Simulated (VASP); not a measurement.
# VSe2 with rev-vdW-DF2 + U: from relaxation to properties, part 6 of 9

What structure does VSe2 take at this level, and what are its properties? The start is a cell from a database of measured crystal structures.

VASP 6.6.1, plane waves and PAW; the level of theory is named at each step.

Still holding for the runs below: The magnetic order is the lowest of the few collinear ones that converged above; longer or canted patterns were not tried. The cell is doubled for it, so bands and modes from the zone boundary of the chemical cell fold onto Γ and the labels are those of the larger cell.

So far, largest spin moment in the PAW sphere (μB): step 2 (magnetic order: ferromagnetic) 1.32; step 3 (magnetic order: antiferromagnetic, q = (0, 0, 1/2)) 1.31; step 4 (magnetic order: antiferromagnetic, q = (1/2, 1/2, 1/2)) 1.32; step 5 (magnetic order: antiferromagnetic, q = (1/2, 1/2, 0)) 1.33; step 7 (full relaxation (rev-vdW-DF2 + U)) 1.39.

The database entry behind the starting cell differs from later determinations by our own check (c about 0.5 % long), so it need not match the best structure at ambient conditions.

## 8. Second relaxation

Level of this step: rev-vdW-DF2, DFT+U (V d 4 eV), spin-polarised from an antiferromagnetic start; plane waves and PAW (V_sv, Se) (VASP).

The basis stayed that of the start cell while the cell moved. A rerun from the cell reached resets it; the error of the finite cutoff stays. The mesh changes with the cell too.

The input, INCAR:

```
SYSTEM = VSe2
PREC = Accurate
ENCUT = 400
EDIFF = 1E-06
NELM = 100
ISMEAR = 0
SIGMA = 0.05
LREAL = .FALSE.
ALGO = Normal
GGA = MK
AGGAC = 0
LUSE_VDW = .TRUE.
PARAM1 = 0.1234
PARAM2 = 0.711357
ZAB_VDW = -1.8867
LASPH = .TRUE.
NBANDS = 34
ISPIN = 2
MAGMOM = 1.32 -1.32 -0.04 0.04 0.04 -0.04
LDAU = .TRUE.
LDAUTYPE = 2
LDAUL = 2 -1
LDAUU = 4 0
LDAUJ = 0 0
LDAUPRINT = 1
LMAXMIX = 4
LORBIT = 11
LWAVE = .FALSE.
LCHARG = .FALSE.
KPAR = 8
IBRION = 2
NSW = 60
ISIF = 3
EDIFFG = -0.01
```

The input, POSCAR:

```
VSe2
1.0
    7.0247040423     -0.0680874668      0.0245781477
    1.7266932726      2.9907204772      0.0000000000
    3.5351644281     -0.0472144827      6.0636591317
V Se
2 4
Direct
    0.0000000000      0.0000000000      0.0000000000
    0.5000000000      0.0000000000      0.0000000000
    0.7040686783      0.6686642727      0.2545340980
    0.2040686783      0.6686642727      0.2545340980
    0.7959313217      0.3313357273      0.7454659020
    0.2959313217      0.3313357273      0.7454659020
```

The input, KPOINTS:

```
Automatic mesh
0
Gamma
7 7 7
0 0 0
```

Potentials, in the order of the species: V_sv and Se (PBE family, release 64).

Started as:

```
> mpirun -np 8 vasp_std
```

Log:

```text
[... set-up lines as in an earlier step ...]
 entering main loop
       N       E                     dE             d eps       ncg     rms          rms(c)
DAV:   1     0.440583841902E+03    0.44058E+03   -0.22011E+04 15664   0.115E+03
DAV:   2     0.118946519622E+02   -0.42869E+03   -0.40963E+03 15496   0.348E+02
DAV:   3    -0.239099781605E+02   -0.35805E+02   -0.34648E+02 17372   0.900E+01
DAV:   4    -0.248725955846E+02   -0.96262E+00   -0.95694E+00 16358   0.134E+01
DAV:   5    -0.248833453289E+02   -0.10750E-01   -0.10743E-01 16066   0.165E+00    0.267E+01
DAV:   6    -0.312741072947E+02   -0.63908E+01   -0.63144E+01 15770   0.629E+01    0.423E+01
DAV:   7    -0.184172564187E+02    0.12857E+02   -0.82352E+01 15484   0.707E+01    0.122E+01
DAV:   8    -0.176283603066E+02    0.78890E+00   -0.75383E+00 14174   0.131E+01    0.604E+00
DAV:   9    -0.176179385340E+02    0.10422E-01   -0.19345E+00 14790   0.619E+00    0.328E+00
DAV:  10    -0.178900917368E+02   -0.27215E+00   -0.73507E-01 15482   0.345E+00    0.253E+00
DAV:  11    -0.180326945494E+02   -0.14260E+00   -0.20822E-01 14732   0.274E+00    0.141E+00
DAV:  12    -0.180740031517E+02   -0.41309E-01   -0.60951E-02 14944   0.158E+00    0.118E+00
DAV:  13    -0.181208462862E+02   -0.46843E-01   -0.10584E-01 15828   0.245E+00    0.739E-01
DAV:  14    -0.181277685594E+02   -0.69223E-02   -0.16625E-02 15118   0.910E-01    0.453E-01
DAV:  15    -0.181283175387E+02   -0.54898E-03   -0.20804E-03 15228   0.393E-01    0.210E-01
DAV:  16    -0.181295224150E+02   -0.12049E-02   -0.10610E-03 15524   0.229E-01    0.139E-01
DAV:  17    -0.181301792335E+02   -0.65682E-03   -0.60213E-04 15468   0.208E-01    0.870E-02
DAV:  18    -0.181303054721E+02   -0.12624E-03   -0.30532E-04 16088   0.862E-02    0.677E-02
DAV:  19    -0.181303549021E+02   -0.49430E-04   -0.12088E-04 14020   0.548E-02    0.487E-02
DAV:  20    -0.181303794158E+02   -0.24514E-04   -0.99035E-05 14212   0.614E-02    0.299E-02
DAV:  21    -0.181304122374E+02   -0.32822E-04   -0.72847E-05 14960   0.525E-02    0.186E-02
DAV:  22    -0.181304275573E+02   -0.15320E-04   -0.49288E-05 14332   0.415E-02    0.155E-02
DAV:  23    -0.181304473572E+02   -0.19800E-04   -0.15174E-04 14548   0.687E-02    0.174E-02
DAV:  24    -0.181304752161E+02   -0.27859E-04   -0.18824E-04 14616   0.742E-02    0.108E-02
DAV:  25    -0.181304822235E+02   -0.70074E-05   -0.44710E-05 15744   0.340E-02    0.600E-03
DAV:  26    -0.181304848384E+02   -0.26148E-05   -0.93760E-06 11888   0.152E-02    0.383E-03
DAV:  27    -0.181304834735E+02    0.13649E-05   -0.50447E-06 10896   0.131E-02    0.159E-03
DAV:  28    -0.181304832822E+02    0.19134E-06   -0.24803E-06  9528   0.814E-03
   1 F= -.18130483E+02 E0= -.18129836E+02  d E =-.181305E+02  mag=    -0.0000
 curvature:   0.00 expect dE= 0.000E+00 dE for cont linesearch  0.000E+00
 trial: gam= 0.00000 g(F)=  0.331E-04 g(S)=  0.306E-03 ort = 0.000E+00 (trialstep = 0.100E+01)
 search vector abs. value=  0.339E-03
 bond charge predicted
       N       E                     dE             d eps       ncg     rms          rms(c)
DAV:   1    -0.181315081754E+02   -0.10247E-02   -0.32141E-02 13600   0.165E+00    0.225E-01
DAV:   2    -0.181314960649E+02    0.12110E-04   -0.48545E-03 15584   0.632E-01    0.251E-01
DAV:   3    -0.181308444320E+02    0.65163E-03   -0.17192E-03 15228   0.403E-01    0.877E-02
DAV:   4    -0.181307435104E+02    0.10092E-03   -0.32810E-04 15028   0.147E-01    0.321E-02
DAV:   5    -0.181307463149E+02   -0.28046E-05   -0.41481E-05 14984   0.536E-02    0.131E-02
DAV:   6    -0.181307489125E+02   -0.25976E-05   -0.76003E-06 14676   0.189E-02    0.609E-03
DAV:   7    -0.181307506245E+02   -0.17120E-05   -0.23695E-06  8940   0.111E-02    0.340E-03
DAV:   8    -0.181307514484E+02   -0.82389E-06   -0.16031E-06  7104   0.928E-03
   2 F= -.18130751E+02 E0= -.18130122E+02  d E =-.268166E-03  mag=     0.0000
[...]
3 F= -.18130832E+02 E0= -.18130213E+02  d E =-.349159E-03  mag=     0.0000
[...]
4 F= -.18130816E+02 E0= -.18130214E+02  d E =-.332658E-03  mag=     0.0000
[...]
5 F= -.18130856E+02 E0= -.18130244E+02  d E =-.372263E-03  mag=     0.0000
[...]
6 F= -.18130982E+02 E0= -.18130378E+02  d E =-.126102E-03  mag=     0.0000
[...]
7 F= -.18130990E+02 E0= -.18130389E+02  d E =-.134929E-03  mag=    -0.0000
[...]
8 F= -.18131017E+02 E0= -.18130418E+02  d E =-.261541E-04  mag=     0.0000
 ZBRENT: can't locate minimum, use default step
 trial-energy change:   -0.000026  1 .order   -0.000025   -0.000027   -0.000023
 step:   2.5906(harm=  5.1983)  dis= 0.00121  next Energy=   -18.131098 (dE=-0.107E-03)
 bond charge predicted
       N       E                     dE             d eps       ncg     rms          rms(c)
DAV:   1    -0.181314253804E+02   -0.40793E-03   -0.13548E-02 13600   0.886E-01    0.168E-01
DAV:   2    -0.181316307988E+02   -0.20542E-03   -0.38129E-03 14972   0.584E-01    0.219E-01
DAV:   3    -0.181311028592E+02    0.52794E-03   -0.11480E-03 14956   0.333E-01    0.361E-02
DAV:   4    -0.181310850453E+02    0.17814E-04   -0.16736E-04 13836   0.687E-02    0.186E-02
DAV:   5    -0.181310816992E+02    0.33462E-05   -0.11462E-05 14592   0.263E-02    0.977E-03
DAV:   6    -0.181310820600E+02   -0.36080E-06   -0.20994E-06 10060   0.873E-03
   9 F= -.18131082E+02 E0= -.18130490E+02  d E =-.915850E-04  mag=     0.0000
 curvature:  -2.03 expect dE=-0.373E-04 dE for cont linesearch -0.242E-04
 trial: gam=-0.06743 g(F)=  0.183E-04 g(S)=  0.860E-07 ort = 0.239E-04 (trialstep = 0.104E+01)
 search vector abs. value=  0.154E-04
 reached required accuracy - stopping structural energy minimisation
```

Elapsed: 21 min, on 8 MPI ranks of AMD EPYC 7R43, shared host; peak memory 6.8 GiB; 2.8 h of CPU time.

Parts of OUTCAR (step 8):

```text
   k-points           NKPTS =    100   k-points in BZ     NKDIM =    100   number of bands    NBANDS=     34

   ENCUT  =  400.0 eV  29.40 Ry    5.42 a.u.  11.46  5.63 11.45*2*pi/ulx,y,z

   NELECT =      50.0000    total number of electrons

atom =   1  type =  1  l = 2

 onsite density matrix

spin component  1

  0.3716 -0.0673  0.1915  0.0042 -0.0800
 -0.0673  0.3627 -0.0683 -0.0321 -0.0735
  0.1915 -0.0683  0.7241  0.1184 -0.1106
  0.0042 -0.0321  0.1184  0.3998 -0.0673
 -0.0800 -0.0735 -0.1106 -0.0673  0.2792

spin component  2

  0.1373 -0.0001 -0.0134 -0.0985 -0.0017
 -0.0001  0.2316 -0.0019  0.0200 -0.0986
 -0.0134 -0.0019  0.0498  0.0033  0.0077
 -0.0985  0.0200  0.0033  0.2086 -0.0001
 -0.0017 -0.0986  0.0077 -0.0001  0.1354

 occupancies and eigenvectors

  o =  0.0442  v =  0.0000  0.0000  0.0000  0.0000  0.0000 -0.3288  0.1111 -0.8980 -0.1924  0.1898      0.0000  0.0000  0.0000  0.0000  0.0000  0.0000  0.0000  0.0000  0.0000  0.0000
  o =  0.0698  v =  0.0000  0.0000  0.0000  0.0000  0.0000  0.6108 -0.2794 -0.4364  0.4839 -0.3526      0.0000  0.0000  0.0000  0.0000  0.0000  0.0000  0.0000  0.0000  0.0000  0.0000
  o =  0.0761  v =  0.0000  0.0000  0.0000  0.0000  0.0000  0.4305  0.4406 -0.0000  0.2544  0.7456      0.0000  0.0000  0.0000  0.0000  0.0000  0.0000  0.0000  0.0000  0.0000  0.0000
  o =  0.1633  v =  0.4248  0.4568  0.0000  0.2637  0.7358  0.0000  0.0000  0.0000  0.0000  0.0000      0.0000  0.0000  0.0000  0.0000  0.0000  0.0000  0.0000  0.0000  0.0000  0.0000
  o =  0.2711  v =  0.0000  0.0000  0.0000  0.0000  0.0000  0.5185  0.3995 -0.0554 -0.6920 -0.2994      0.0000  0.0000  0.0000  0.0000  0.0000  0.0000  0.0000  0.0000  0.0000  0.0000
  o =  0.2946  v =  0.7060 -0.1389 -0.5082  0.2405 -0.4076  0.0000  0.0000  0.0000  0.0000  0.0000      0.0000  0.0000  0.0000  0.0000  0.0000  0.0000  0.0000  0.0000  0.0000  0.0000
  o =  0.3015  v =  0.0000  0.0000  0.0000  0.0000  0.0000 -0.2544  0.7456  0.0000  0.4305 -0.4406      0.0000  0.0000  0.0000  0.0000  0.0000  0.0000  0.0000  0.0000  0.0000  0.0000
  o =  0.3827  v = -0.3333 -0.4577 -0.1171  0.7928  0.1924  0.0000  0.0000  0.0000  0.0000  0.0000      0.0000  0.0000  0.0000  0.0000  0.0000  0.0000  0.0000  0.0000  0.0000  0.0000
  o =  0.4139  v = -0.2637  0.7358 -0.0000  0.4248 -0.4568  0.0000  0.0000  0.0000  0.0000  0.0000      0.0000  0.0000  0.0000  0.0000  0.0000  0.0000  0.0000  0.0000  0.0000  0.0000
  o =  0.8829  v = -0.3748  0.1456 -0.8532 -0.2521  0.2164  0.0000  0.0000  0.0000  0.0000  0.0000      0.0000  0.0000  0.0000  0.0000  0.0000  0.0000  0.0000  0.0000  0.0000  0.0000

atom =   2  type =  1  l = 2

 onsite density matrix

spin component  1

spin component  2

 occupancies and eigenvectors

  o =  0.0442  v = -0.3288  0.1111 -0.8980 -0.1924  0.1898  0.0000  0.0000  0.0000  0.0000  0.0000      0.0000  0.0000  0.0000  0.0000  0.0000  0.0000  0.0000  0.0000  0.0000  0.0000
  o =  0.0698  v =  0.6108 -0.2794 -0.4364  0.4839 -0.3526  0.0000  0.0000  0.0000  0.0000  0.0000      0.0000  0.0000  0.0000  0.0000  0.0000  0.0000  0.0000  0.0000  0.0000  0.0000
  o =  0.0761  v =  0.4305  0.4406 -0.0000  0.2544  0.7456  0.0000  0.0000  0.0000  0.0000  0.0000      0.0000  0.0000  0.0000  0.0000  0.0000  0.0000  0.0000  0.0000  0.0000  0.0000
  o =  0.1633  v =  0.0000  0.0000  0.0000  0.0000  0.0000  0.4248  0.4568  0.0000  0.2637  0.7358      0.0000  0.0000  0.0000  0.0000  0.0000  0.0000  0.0000  0.0000  0.0000  0.0000
  o =  0.2711  v =  0.5185  0.3995 -0.0554 -0.6920 -0.2994  0.0000  0.0000  0.0000  0.0000  0.0000      0.0000  0.0000  0.0000  0.0000  0.0000  0.0000  0.0000  0.0000  0.0000  0.0000
  o =  0.2946  v =  0.0000  0.0000  0.0000  0.0000  0.0000  0.7060 -0.1389 -0.5082  0.2405 -0.4076      0.0000  0.0000  0.0000  0.0000  0.0000  0.0000  0.0000  0.0000  0.0000  0.0000
  o =  0.3015  v = -0.2544  0.7456  0.0000  0.4305 -0.4406  0.0000  0.0000  0.0000  0.0000  0.0000      0.0000  0.0000  0.0000  0.0000  0.0000  0.0000  0.0000  0.0000  0.0000  0.0000
  o =  0.3827  v =  0.0000  0.0000  0.0000  0.0000  0.0000 -0.3333 -0.4577 -0.1171  0.7928  0.1924      0.0000  0.0000  0.0000  0.0000  0.0000  0.0000  0.0000  0.0000  0.0000  0.0000
  o =  0.4139  v =  0.0000  0.0000  0.0000  0.0000  0.0000 -0.2637  0.7358 -0.0000  0.4248 -0.4568      0.0000  0.0000  0.0000  0.0000  0.0000  0.0000  0.0000  0.0000  0.0000  0.0000
  o =  0.8829  v =  0.0000  0.0000  0.0000  0.0000  0.0000 -0.3748  0.1456 -0.8532 -0.2521  0.2164      0.0000  0.0000  0.0000  0.0000  0.0000  0.0000  0.0000  0.0000  0.0000  0.0000

 E-fermi :   4.5967

 spin component 1
 k-point     1 :       0.0000    0.0000    0.0000
  band No.  band energies     occupation
    ...
     19       2.5441      1.00000
     20       3.1238      1.00000
     21       3.3271      1.00000
     22       3.7969      1.00000
     23       4.0416      1.00000
     24       4.7218      0.00020
     25       5.0051      0.00000
     26       5.1847      0.00000
     27       5.3265      0.00000
     28       5.7756      0.00000
    ...

 k-point     2 :       0.1429    0.0000    0.0000
  band No.  band energies     occupation
    ...
     20       2.8686      1.00000
     21       3.1958      1.00000
     22       3.7541      1.00000
     23       4.0936      1.00000
     24       4.5752      0.72853
     25       4.7352      0.00004
     26       4.8471      0.00000
     27       5.4509      0.00000
     28       5.8376      0.00000
     29       6.2269      0.00000
    ...

Total vdW correction in eV:      7.6386394

  Total       -0.0001056     -0.0018388      0.0001275     -0.0015010     -0.0004346      0.0012341
  in kB       -0.0013235     -0.0230471      0.0015982     -0.0188131     -0.0054476      0.0154683
  external PRESSURE =      -0.0075908 kB  Pullay stress =       0.0000000 kB

 POSITION                                       TOTAL-FORCE (eV/Angst)
 -----------------------------------------------------------------------------------
      0.00000     -0.00000      0.00000         0.000000      0.000000     -0.000000
      3.50337     -0.02952      0.01711         0.000000      0.000000      0.000000
      6.98513      1.94659      1.57376        -0.007555      0.004362     -0.004324
      3.48176      1.97611      1.55665        -0.007555      0.004362     -0.004324
      8.78523      0.90730      4.56735         0.007555     -0.004362      0.004324
      5.28187      0.93682      4.55024         0.007555     -0.004362      0.004324
 -----------------------------------------------------------------------------------
    total drift:                                0.000000      0.000000      0.000000

  FREE ENERGIE OF THE ION-ELECTRON SYSTEM (eV)
  ---------------------------------------------------
  free  energy   TOTEN  =       -18.1310820600 eV

  energy  without entropy=      -18.1298974067  energy(sigma->0) =      -18.13048973

Total vdW correction in eV:      7.6386432

 magnetization (x)
# of ion       s       p       d       tot
------------------------------------------
    1        0.012   0.011   1.369   1.392
    2       -0.012  -0.011  -1.369  -1.392
    3       -0.002  -0.053   0.002  -0.053
    4        0.002   0.053  -0.002   0.053
    5        0.002   0.053  -0.002   0.053
    6       -0.002  -0.053   0.002  -0.053
--------------------------------------------------
tot          0.000   0.000   0.000   0.000

[... 3 parts as in an earlier step ...]

[... 13 further parts left out ...]
```

CONTCAR:

```
VSe2
   1.00000000000000
     7.0067301057450448   -0.0590331482336089    0.0342193423878949
     1.7261204234074536    2.9897282732937356    0.0000000000000547
     3.5341454417244385   -0.0472876399127117    6.0897821452327570
  V               Se
     2     4
Direct
     0.0000000000000000    0.0000000000000000    0.0000000000000000
     0.5000000000000000    0.0000000000000000    0.0000000000000000
     0.7037503362709119    0.6690137723409694    0.2544717827762306
     0.2037503362709119    0.6690137723409694    0.2544717827762306
     0.7962496637290881    0.3309862276590306    0.7455282172237696
     0.2962496637290881    0.3309862276590306    0.7455282172237696
```

Step by step:

```
step  energy less that of the first step (eV)  largest force (eV/Å)  pressure (GPa)  volume (Å³)
   1                                   0.0000                0.0131            0.02       127.84
   2                                  -0.0003                0.0066           -0.04       127.88
   3                                  -0.0003                0.0143           -0.08       127.91
   4                                  -0.0003                0.0329           -0.16       127.96
   5                                  -0.0004                0.0218           -0.12       127.93
   6                                  -0.0005                0.0138            0.01       127.78
   7                                  -0.0005                0.0119            0.02       127.74
   8                                  -0.0005                0.0113            0.01       127.76
   9                                  -0.0006                0.0097            0.00       127.83
```

```
     cell as run  before  after  change
           a (Å)   7.025  7.007  -0.3 %
           b (Å)   3.453  3.452  -0.0 %
           c (Å)   7.019  7.041  +0.3 %
           α (°)   75.76  75.81  +0.1 %
           β (°)   59.55  59.59  +0.1 %
           γ (°)   60.56  60.48  -0.1 %
volume (Å³/atom)   21.31  21.30  -0.0 %
```

Final coordinates:

```cif
data_structure
_symmetry_space_group_name_H-M 'P 1'
_symmetry_Int_Tables_number 1
_cell_length_a 7.0071
_cell_length_b 3.4522
_cell_length_c 7.0412
_cell_angle_alpha 75.809
_cell_angle_beta 59.590
_cell_angle_gamma 60.483
_cell_volume 127.83
loop_
_atom_site_label
_atom_site_type_symbol
_atom_site_fract_x
_atom_site_fract_y
_atom_site_fract_z
_atom_site_occupancy
V1 V 0.00000 0.00000 0.00000 1
V2 V 0.50000 0.00000 0.00000 1
Se3 Se 0.70375 0.66901 0.25447 1
Se4 Se 0.20375 0.66901 0.25447 1
Se5 Se 0.79625 0.33099 0.74553 1
Se6 Se 0.29625 0.33099 0.74553 1
```

This step gave:

```
irreducible k-points            : 100
free energy (TOTEN)             : -18.13 eV
energy at zero smearing         : -18.13 eV
Fermi energy                    : 4.597 eV
pressure                        : -7.59e-4 GPa
SCF cycles over all ionic steps : 83
```

It ends with a largest force of 0.010 eV/Å and a pressure of 0.00 GPa. The volume moved by only 0.01 %, so the volume is settled.

[end of part 6 of 9]

[Lines on the potential files, build, host, timing and source positions are cut from VASP's logs without a mark.]

[Logs are printed without paths, hosts, clocks, repeated set-up lines and the standing remarks that a program may print on its own settings, such as how far it seeks lower states.]

[Hosts, paths, dates, database ids (printed as entryN), source tags and the programs' standing remarks are cut or masked in the printed files.]

[A measured line is paired with the nearest computed mode of its activity, which favours agreement.]

[In band tables of VASP the shares of atoms and orbitals are scaled to a sum of 1 inside the atoms' spheres.]
